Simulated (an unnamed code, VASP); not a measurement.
# Cross-check of TiSb2 between VASP and the unnamed code, part 2 of 2

Wanted: the spread between two codes on one cell, functional and k mesh. The cell is taken from a series of VASP runs on this material, whose earlier steps may have relaxed, scaled or displaced it; both programs get it as it stands.

VASP 6.6.1 and the unnamed code.

So far: The structure; the unnamed code: zone-centre phonons, PBEsol; VASP: zone-centre phonons, PBEsol.

### 3. VASP: zone-centre phonons, PBEsol (continued)

Level of this step: PBEsol; plane waves and PAW (Sb, Ti_sv) (VASP).

Numbers of over 12 decimals in the logs are rounded to 6 here.

From OUTCAR (step 3):

```text
ion  position               nearest neighbor table
   1  0.847  0.653  0.500-   3 2.87   6 2.89   5 2.89   5 2.89   6 2.89   3 3.39   3 3.39   4 3.51
                             2 3.51   4 3.51   2 3.51   2 3.56   4 3.56   2 3.56   4 3.56
   2  0.347  0.847  0.194-   4 2.87   5 2.89   6 2.89   6 2.89   5 2.89   4 3.39   4 3.39   3 3.51
                             1 3.51   1 3.51   3 3.51   3 3.56   1 3.56   1 3.56   3 3.56
   3  0.153  0.347  0.500-   1 2.87   5 2.89   6 2.89   6 2.89   5 2.89   1 3.39   1 3.39   4 3.51
                             2 3.51   4 3.51   2 3.51   4 3.56   2 3.56   4 3.56   2 3.56
   4  0.653  0.153  0.806-   2 2.87   6 2.89   5 2.89   5 2.89   6 2.89   2 3.39   2 3.39   3 3.51
                             1 3.51   1 3.51   3 3.51   1 3.56   3 3.56   1 3.56   3 3.56
   5  0.750  0.750  0.000-   6 2.86   6 2.86   2 2.89   4 2.89   3 2.89   1 2.89   3 2.89   1 2.89
                             2 2.89   4 2.89
   6  0.250  0.250  0.000-   5 2.86   5 2.86   3 2.89   4 2.89   1 2.89   3 2.89   1 2.89   2 2.89
                             4 2.89   2 2.89

  LATTYP: Found a body centered tetragonal cell.
 ALAT       =     6.6368271356
 C/A-ratio  =     0.8609931265

 Subroutine GETGRP returns: Found 16 space group operations
 (whereof  8 operations were pure point group operations)

The static configuration has the point symmetry C_4h.
 The point group associated with its full space group is D_4h.

 Found     59 irreducible k-points:

   k-points           NKPTS =     59   k-points in BZ     NKDIM =     59   number of bands    NBANDS=     28

   dimension x,y,z NGX =    40 NGY =   40 NGZ =   40
   dimension x,y,z NGXF=    80 NGYF=   80 NGZF=   80

   ENCUT  =  450.0 eV  33.07 Ry    5.75 a.u.   9.50  9.50  9.50*2*pi/ulx,y,z

   NELECT =      44.0000    total number of electrons

 k-points in reciprocal lattice and weights: Automatic mesh
   0.00000000  0.00000000  0.00000000       0.002
   0.12500000  0.00000000  0.00000000       0.016
   0.25000000  0.00000000  0.00000000       0.016
   0.37500000  0.00000000 -0.00000000       0.016
   0.50000000  0.00000000  0.00000000       0.008
   0.12500000  0.12500000  0.00000000       0.016
   0.25000000  0.12500000 -0.00000000       0.031
   0.37500000  0.12500000  0.00000000       0.031
   0.50000000  0.12500000  0.00000000       0.031
[...]
-0.37500000 -0.37500000  0.37500000       0.004
   0.50000000  0.50000000  0.50000000       0.002

 average (electrostatic) potential at core
       1 -82.5726       2 -82.5726       3 -82.5726       4 -82.5726       5 -70.7739
       6 -70.7739

[...]
2.30252     -1.01590      2.85713        -0.000135     -0.000135      0.000000
      2.30252      1.01590      0.00000        -0.000135      0.000135     -0.000000
      1.01590      4.33431      0.00000         0.000135      0.000135     -0.000000
      0.00000      0.00000      4.28570        -0.000000      0.000000     -0.000000
      0.00000      0.00000      1.42857         0.000000      0.000000     -0.000000
 -----------------------------------------------------------------------------------
    total drift:                               -0.000000     -0.000000      0.000000

 Eigenvectors and eigenvalues of the dynamical matrix
 ----------------------------------------------------

   1 f  =    8.657861 THz    54.398942 2PiTHz  288.795144 cm-1    35.806018 meV
             X         Y         Z           dx          dy          dz
      1.015896  2.302518  2.857131    -0.109634   -0.109634    0.000000
      2.302518 -1.015896  2.857131    -0.109634    0.109634   -0.000000
      2.302518  1.015896  0.000000     0.109634    0.109634   -0.000000
      1.015896  4.334309  0.000000     0.109634   -0.109634    0.000000
      0.000000  0.000000  4.285697     0.000000    0.000000   -0.672251
      0.000000  0.000000  1.428566    -0.000000   -0.000000    0.672251

   2 f  =    7.952706 THz    49.968326 2PiTHz  265.273720 cm-1    32.889735 meV
             X         Y         Z           dx          dy          dz
      1.015896  2.302518  2.857131     0.000000   -0.000000    0.115580
      2.302518 -1.015896  2.857131    -0.000000   -0.000000    0.133845
      2.302518  1.015896  0.000000    -0.000000   -0.000000   -0.115580
      1.015896  4.334309  0.000000     0.000000   -0.000000   -0.133845
      0.000000  0.000000  4.285697     0.682808   -0.050001    0.000000
      0.000000  0.000000  1.428566    -0.682808    0.050001    0.000000

   3 f  =    7.952706 THz    49.968326 2PiTHz  265.273720 cm-1    32.889735 meV
             X         Y         Z           dx          dy          dz
      1.015896  2.302518  2.857131    -0.000000   -0.000000   -0.133845
      2.302518 -1.015896  2.857131     0.000000   -0.000000    0.115580
      2.302518  1.015896  0.000000     0.000000   -0.000000    0.133845
      1.015896  4.334309  0.000000     0.000000   -0.000000   -0.115580
      0.000000  0.000000  4.285697    -0.050001   -0.682808   -0.000000
      0.000000  0.000000  1.428566     0.050001    0.682808    0.000000

   4 f  =    7.202292 THz    45.253333 2PiTHz  240.242591 cm-1    29.786272 meV
             X         Y         Z           dx          dy          dz
      1.015896  2.302518  2.857131    -0.201265   -0.095891   -0.000000
      2.302518 -1.015896  2.857131    -0.196906    0.086367    0.000000
      2.302518  1.015896  0.000000    -0.201265   -0.095891   -0.000000
      1.015896  4.334309  0.000000    -0.196906    0.086367    0.000000
      0.000000  0.000000  4.285697     0.635480    0.015201   -0.000000
      0.000000  0.000000  1.428566     0.635480    0.015201    0.000000

   5 f  =    7.202292 THz    45.253333 2PiTHz  240.242591 cm-1    29.786272 meV
             X         Y         Z           dx          dy          dz
      1.015896  2.302518  2.857131    -0.086367   -0.196906    0.000000
      2.302518 -1.015896  2.857131     0.095891   -0.201265   -0.000000
      2.302518  1.015896  0.000000    -0.086367   -0.196906   -0.000000
      1.015896  4.334309  0.000000     0.095891   -0.201265    0.000000
      0.000000  0.000000  4.285697    -0.015201    0.635480    0.000000
      0.000000  0.000000  1.428566    -0.015201    0.635480    0.000000

   6 f  =    5.441518 THz    34.190064 2PiTHz  181.509491 cm-1    22.504299 meV
             X         Y         Z           dx          dy          dz
      1.015896  2.302518  2.857131     0.000000   -0.000000    0.201864
      2.302518 -1.015896  2.857131     0.000000    0.000000    0.201864
      2.302518  1.015896  0.000000    -0.000000    0.000000    0.201864
      1.015896  4.334309  0.000000    -0.000000   -0.000000    0.201864
      0.000000  0.000000  4.285697    -0.000000    0.000000   -0.646917
      0.000000  0.000000  1.428566     0.000000    0.000000   -0.646917

   7 f  =    5.356447 THz    33.655551 2PiTHz  178.671851 cm-1    22.152476 meV
             X         Y         Z           dx          dy          dz
      1.015896  2.302518  2.857131     0.353553   -0.353553   -0.000000
      2.302518 -1.015896  2.857131     0.353553    0.353553   -0.000000
      2.302518  1.015896  0.000000    -0.353553    0.353553   -0.000000
      1.015896  4.334309  0.000000    -0.353553   -0.353553   -0.000000
      0.000000  0.000000  4.285697    -0.000000    0.000000    0.000000
      0.000000  0.000000  1.428566    -0.000000    0.000000    0.000000

   8 f  =    5.222730 THz    32.815378 2PiTHz  174.211505 cm-1    21.599464 meV
             X         Y         Z           dx          dy          dz
      1.015896  2.302518  2.857131     0.353553   -0.353553    0.000000
      2.302518 -1.015896  2.857131    -0.353553   -0.353553   -0.000000
      2.302518  1.015896  0.000000    -0.353553    0.353553   -0.000000
      1.015896  4.334309  0.000000     0.353553    0.353553    0.000000
      0.000000  0.000000  4.285697    -0.000000    0.000000   -0.000000
      0.000000  0.000000  1.428566     0.000000   -0.000000    0.000000

   9 f  =    4.215804 THz    26.488677 2PiTHz  140.624081 cm-1    17.435156 meV
             X         Y         Z           dx          dy          dz
      1.015896  2.302518  2.857131     0.336125    0.336125    0.000000
      2.302518 -1.015896  2.857131     0.336125   -0.336125    0.000000
      2.302518  1.015896  0.000000    -0.336125   -0.336125    0.000000
      1.015896  4.334309  0.000000    -0.336125    0.336125    0.000000
      0.000000  0.000000  4.285697    -0.000000   -0.000000   -0.219269
      0.000000  0.000000  1.428566    -0.000000   -0.000000    0.219269

  10 f  =    3.931251 THz    24.700780 2PiTHz  131.132426 cm-1    16.258341 meV
             X         Y         Z           dx          dy          dz
      1.015896  2.302518  2.857131     0.353553    0.353553   -0.000000
      2.302518 -1.015896  2.857131    -0.353553    0.353553    0.000000
      2.302518  1.015896  0.000000    -0.353553   -0.353553   -0.000000
      1.015896  4.334309  0.000000     0.353553   -0.353553    0.000000
      0.000000  0.000000  4.285697    -0.000000    0.000000    0.000000
      0.000000  0.000000  1.428566    -0.000000    0.000000   -0.000000

  11 f  =    3.315057 THz    20.829119 2PiTHz  110.578405 cm-1    13.709969 meV
             X         Y         Z           dx          dy          dz
      1.015896  2.302518  2.857131     0.341831    0.300435   -0.000000
      2.302518 -1.015896  2.857131    -0.390872   -0.355238    0.000000
      2.302518  1.015896  0.000000     0.341831    0.300435   -0.000000
      1.015896  4.334309  0.000000    -0.390872   -0.355238    0.000000
      0.000000  0.000000  4.285697     0.078661    0.087903   -0.000000
      0.000000  0.000000  1.428566     0.078661    0.087903    0.000000

  12 f  =    3.315057 THz    20.829119 2PiTHz  110.578405 cm-1    13.709969 meV
             X         Y         Z           dx          dy          dz
      1.015896  2.302518  2.857131     0.355238   -0.390872   -0.000000
      2.302518 -1.015896  2.857131    -0.300435    0.341831    0.000000
      2.302518  1.015896  0.000000     0.355238   -0.390872   -0.000000
      1.015896  4.334309  0.000000    -0.300435    0.341831    0.000000
      0.000000  0.000000  4.285697    -0.087903    0.078661    0.000000
      0.000000  0.000000  1.428566    -0.087903    0.078661   -0.000000

  13 f  =    3.133016 THz    19.685318 2PiTHz  104.506155 cm-1    12.957106 meV
             X         Y         Z           dx          dy          dz
      1.015896  2.302518  2.857131    -0.000000    0.000000   -0.500000
      2.302518 -1.015896  2.857131     0.000000   -0.000000    0.500000
      2.302518  1.015896  0.000000    -0.000000    0.000000   -0.500000
      1.015896  4.334309  0.000000     0.000000   -0.000000    0.500000
      0.000000  0.000000  4.285697    -0.000000   -0.000000    0.000000
      0.000000  0.000000  1.428566     0.000000   -0.000000    0.000000
    [... 43 further lines ...]
      0.000000  0.000000  4.285697     0.000000   -0.000000    0.285478
      0.000000  0.000000  1.428566     0.000000   -0.000000    0.285478

 ELASTIC MODULI CONTR FROM IONIC RELAXATION (kBar)
 Direction    XX          YY          ZZ          XY          YZ          ZX
 --------------------------------------------------------------------------------
 XX         -45.1778     31.4480      0.4986     -0.0000     -0.0000      0.0000
 YY          31.4480    -45.1778      0.4986      0.0000     -0.0000     -0.0000
 ZZ           0.4986      0.4986     -0.0362      0.0000      0.0000     -0.0000
 XY          -0.0000      0.0000      0.0000    -87.8847      0.0000     -0.0000
 YZ          -0.0000     -0.0000      0.0000      0.0000    -32.1007     -0.0000
 ZX           0.0000     -0.0000     -0.0000     -0.0000     -0.0000    -34.5119
 --------------------------------------------------------------------------------
```

### 4. Comparison

Known differences besides the potentials themselves: the data sets hold 84 valence electrons in the unnamed code (default PAW (the set named soft_2) files) and 44 in VASP; the cutoff is 420 eV in the unnamed code and 450 eV in VASP; the unnamed code makes its cores anew for this functional, VASP keeps those of its PBE data sets; VASP leaves aspherical gradient terms in its spheres out (LASPH is not set), the unnamed code keeps them. Total energies have different zeros and are not compared.

Both answers:

| quantity | unnamed code | VASP | difference |
| --- | --- | --- | --- |
| optical mode 1 to 2 (cm⁻¹) | 88.3 | 88.7 | -0.54 % |
| optical mode 3 (cm⁻¹) | 104.2 | 104.5 | -0.30 % |
| optical mode 4 to 5 (cm⁻¹) | 110.2 | 110.6 | -0.31 % |
| optical mode 6 (cm⁻¹) | 131.1 | 131.1 | -0.06 % |
| optical mode 7 (cm⁻¹) | 140.5 | 140.6 | -0.07 % |
| optical mode 8 (cm⁻¹) | 171.9 | 174.2 | -1.35 % |
| optical mode 9 (cm⁻¹) | 176.1 | 178.7 | -1.42 % |
| optical mode 10 (cm⁻¹) | 180.7 | 181.5 | -0.42 % |
| optical mode 11 to 12 (cm⁻¹) | 239.8 | 240.2 | -0.20 % |
| optical mode 13 to 14 (cm⁻¹) | 264.7 | 265.3 | -0.22 % |
| optical mode 15 (cm⁻¹) | 287.8 | 288.8 | -0.34 % |

Modes are paired by rising frequency and degeneracy, not by their patterns, so a pair may still set unlike modes beside each other.

### 5. VASP: zone-centre phonons, PBE

Second derivatives magnify differences that forces hide, and they need a tight electronic threshold. The cell compared in this pair holds 131.18 Å³, against 125.85 Å³ for the pair before.

The input, INCAR:

```
SYSTEM = TiSb2
PREC = Accurate
ENCUT = 450
EDIFF = 1E-08
NELM = 100
ISMEAR = 1
SIGMA = 0.15
LREAL = .FALSE.
ALGO = Normal
GGA = PE
NBANDS = 28
LORBIT = 11
LWAVE = .FALSE.
LCHARG = .FALSE.
KPAR = 4
IBRION = 8
ISIF = 2
```

The input, POSCAR:

```
TiSb2
1.0
   -3.3609767345      3.3609767345      2.9032242395
    3.3609767345     -3.3609767345      2.9032242395
    3.3609767345      3.3609767345     -2.9032242395
Sb Ti
4 2
Direct
    0.8472792427      0.6527207573      0.5000000000
    0.3472792427      0.8472792427      0.1945584854
    0.1527207573      0.3472792427      0.5000000000
    0.6527207573      0.1527207573      0.8054415146
    0.7500000000      0.7500000000      0.0000000000
    0.2500000000      0.2500000000      0.0000000000
```

The input, KPOINTS:

```
Automatic mesh
0
Gamma
8 8 8
0 0 0
```

PAW data sets: Sb and Ti_sv (PBE family, release 64).

Launch:

```console
> mpirun -np 4 vasp_std
```

The program printed:

```text
[banner, memory and clock lines left out]
running    4 mpi-ranks, on    1 nodes
[...]
LDA part: xc-table for (Slater+PW92), standard interpolation
 POSCAR, INCAR and KPOINTS ok, starting setup
[...]
entering main loop
       N       E                     dE             d eps       ncg     rms          rms(c)
DAV:   1     0.410957938556E+03    0.41096E+03   -0.18049E+04  3328   0.137E+03
DAV:   2     0.153015568608E+02   -0.39566E+03   -0.38658E+03  3492   0.401E+02
DAV:   3    -0.323262624988E+02   -0.47628E+02   -0.46771E+02  5448   0.123E+02
DAV:   4    -0.367928529236E+02   -0.44666E+01   -0.44419E+01  5208   0.323E+01
[...]
DAV:  16    -0.345759505324E+02    0.11575E-07   -0.24303E-08  3200   0.107E-03    0.110E-04
DAV:  17    -0.345759505547E+02   -0.22288E-07   -0.37033E-09  2304   0.449E-04    0.584E-05
DAV:  18    -0.345759505617E+02   -0.70163E-08   -0.18214E-09  2300   0.347E-04
   1 F= -.34575951E+02 E0= -.34576973E+02  d E =0.306633E-02
 Linear response reoptimize wavefunctions to high precision
[...]
RMM:  12    -0.751136695738E+00   -0.24074E-05   -0.82579E-06 22353   0.716E-03    0.240E-04
RMM:  13    -0.751138294442E+00   -0.15987E-05   -0.60884E-06 22194   0.518E-03    0.236E-04
RMM:  14    -0.751139700545E+00   -0.14061E-05   -0.42028E-06 22025   0.402E-03    0.214E-04
 first order change of Fermi-energy  -0.47026E-03
 force on displaced ion       5 direction 1 :  -8.911  -0.000   0.000
 Linear response progress:
  Degree of freedom:   4/  4
       N       E                     dE             d eps       ncg     rms          rms(c)
RMM:   1    -0.681935099675E+00   -0.68194E+00    0.19963E+01  4431   0.120E+02
RMM:   2    -0.623346962277E+00    0.58588E-01   -0.52006E-01  7734   0.467E+00    0.193E-01
RMM:   3    -0.622648260583E+00    0.69870E-03   -0.30576E-02  8595   0.114E+00    0.891E-02
RMM:   4    -0.624158503136E+00   -0.15102E-02   -0.15932E-02 10939   0.501E-01    0.371E-02
[...]
RMM:  21    -0.625744530862E+00   -0.12914E-06   -0.21224E-06 11059   0.136E-03    0.702E-05
RMM:  22    -0.625744657797E+00   -0.12693E-06   -0.16252E-06 10888   0.128E-03    0.697E-05
RMM:  23    -0.625744700973E+00   -0.43176E-07   -0.16847E-06 11357   0.120E-03    0.735E-05
 first order change of Fermi-energy   0.23112E-03
 force on displaced ion       5 direction 3 :   0.000   0.000  -8.086
 Linear response finished
```

OUTCAR, selected parts (step 5):

```text
[... 1 part as in an earlier step ...]
```

### 6. The unnamed code: zone-centre phonons, PBE

The same cell, functional, mesh and smearing now go to the unnamed code, which takes its cutoff from its data sets.

The cell is taken from a series of VASP runs on this material, whose earlier steps may have relaxed, scaled or displaced it; both programs get it as it stands.

The input, input.yaml:

```yaml
crystal:
  lattice:
    - [-3.3609767345, 3.3609767345, 2.9032242395]
    - [3.3609767345, -3.3609767345, 2.9032242395]
    - [3.3609767345, 3.3609767345, -2.9032242395]
  atoms:
    - { symbol: Sb, position: [0.8472792427, 0.6527207573, 0.5] }
    - { symbol: Sb, position: [0.3472792427, 0.8472792427, 0.1945584854] }
    - { symbol: Sb, position: [0.1527207573, 0.3472792427, 0.5] }
    - { symbol: Sb, position: [0.6527207573, 0.1527207573, 0.8054415146] }
    - { symbol: Ti, position: [0.75, 0.75, 0.0] }
    - { symbol: Ti, position: [0.25, 0.25, 0.0] }
hamiltonian:
  xc: pbe
  pseudopotentials: { kind: paw }
kpoints:
  mp_grid: { grid: [8, 8, 8] }
scf:
  occupations: { method: methfessel_paxton, width: 0.15 }
phonons:
  method: dfpt
  qpoints: [[0, 0, 0]]
```

Launch:

```console
> dft run input.yaml --threads 4 --pin off --max-ram 9216MiB --backend cpu --events-out ev --progress --plain --runs-dir out
```

The program printed:

```text
[...]
Crystal: 6 atoms, lattice volume = 131.181 Å³
Basis set: ecut = 420 eV, 2561 PW (Γ), exchange–correlation on 80×80×80 points (8 copies of the dense FFT grid, shifted against one another)
Bands: 51, of which v1, the nominal top of the filled ones, is band 42 counted from 1 (41 counted from 0)
Symmetry: 16 space group operations
k-points: 260 of 512 (irreducible under 1 space group operation, time reversal used)
[...]
k-point 2: bands = [... 38 lower, 11.4017, 11.5963, 11.7441, 12.2260, 14.0761, 14.3498, 14.8552, 15.0969, ... 5 higher]
  k-point 259: bands = [... 38 lower, 12.6944, 12.8666, 12.9157, 13.9715, 13.9715, 14.0301, 14.1452, 15.3233, ... 5 higher]
[...]
ASR residual: 7.031e-5 → 0.000e0 eV/Å²; symmetrization residual: 2.739e-5 eV/Å²
  ASR residual per site (eV/Å²): 5.88e-5 5.88e-5 5.88e-5 5.88e-5 7.03e-5 7.03e-5
[...]
--- Phonons (arbitrary-q DFPT): 1 explicit q-point ---
[...]
[key lines of the parts left out:]
SCF converged after 10 iterations
Free energy (F): -30939.638986 eV
Fermi energy:    13.422865 eV
```

It took 4.6 min on 4 threads of Arm Neoverse V1, shared host; peak memory 5.5 GiB; 18 min of CPU time.

### 7. Side by side

The two programs side by side:

| quantity | unnamed code | VASP | difference |
| --- | --- | --- | --- |
| optical mode 1 to 2 (cm⁻¹) | 83.7 | 83.8 | -0.11 % |
| optical mode 3 (cm⁻¹) | 98.1 | 98.1 | +0.02 % |
| optical mode 4 to 5 (cm⁻¹) | 105.3 | 105.5 | -0.12 % |
| optical mode 6 (cm⁻¹) | 124.8 | 124.8 | +0.06 % |
| optical mode 7 (cm⁻¹) | 134.8 | 134.8 | +0.00 % |
| optical mode 8 (cm⁻¹) | 165.7 | 167.3 | -0.95 % |
| optical mode 9 (cm⁻¹) | 169.2 | 169.2 | +0.01 % |
| optical mode 10 (cm⁻¹) | 170.3 | 172.0 | -1.02 % |
| optical mode 11 to 12 (cm⁻¹) | 226.2 | 226.4 | -0.09 % |
| optical mode 13 to 14 (cm⁻¹) | 250.2 | 250.4 | -0.07 % |
| optical mode 15 (cm⁻¹) | 270.7 | 271.2 | -0.16 % |

Modes are paired by rising frequency and degeneracy, not by their patterns, so a pair may still set unlike modes beside each other.

### 8. Outcome

```yaml
r_m_s_difference_of_the_optical_zone_centre_modes_each_program_s_sorted_by_frequency_zone_centre_phonons_pbesol: 1.0 cm⁻¹
difference_in_optical_mode_9_zone_centre_phonons_pbesol: -1.4 %
r_m_s_difference_of_the_optical_zone_centre_modes_each_program_s_sorted_by_frequency_zone_centre_phonons_pbe: 0.63 cm⁻¹
difference_in_optical_mode_10_zone_centre_phonons_pbe: -1.0 %
```

The r.m.s. difference of the optical zone-centre modes, each program's sorted by frequency is 1.0 cm⁻¹ (zone-centre phonons, PBEsol). Among the rows given in per cent, the largest difference of the zone-centre phonons, PBEsol pair is in optical mode 9, -1.4 %. Among the rows given in per cent, the largest difference of the zone-centre phonons, PBE pair is in optical mode 10, -1.0 %. How closely two codes agree says nothing of how well the functional describes the real material.

[Lines on the potential files, build, host, timing and source positions are cut from VASP's logs without a mark.]

[Logs are printed without paths, hosts, clocks, repeated set-up lines and the standing remarks that a program may print on its own settings, such as how far it seeks lower states.]

[Hosts, paths, dates, database ids (printed as entryN), source tags and the programs' standing remarks are cut or masked in the printed files.]
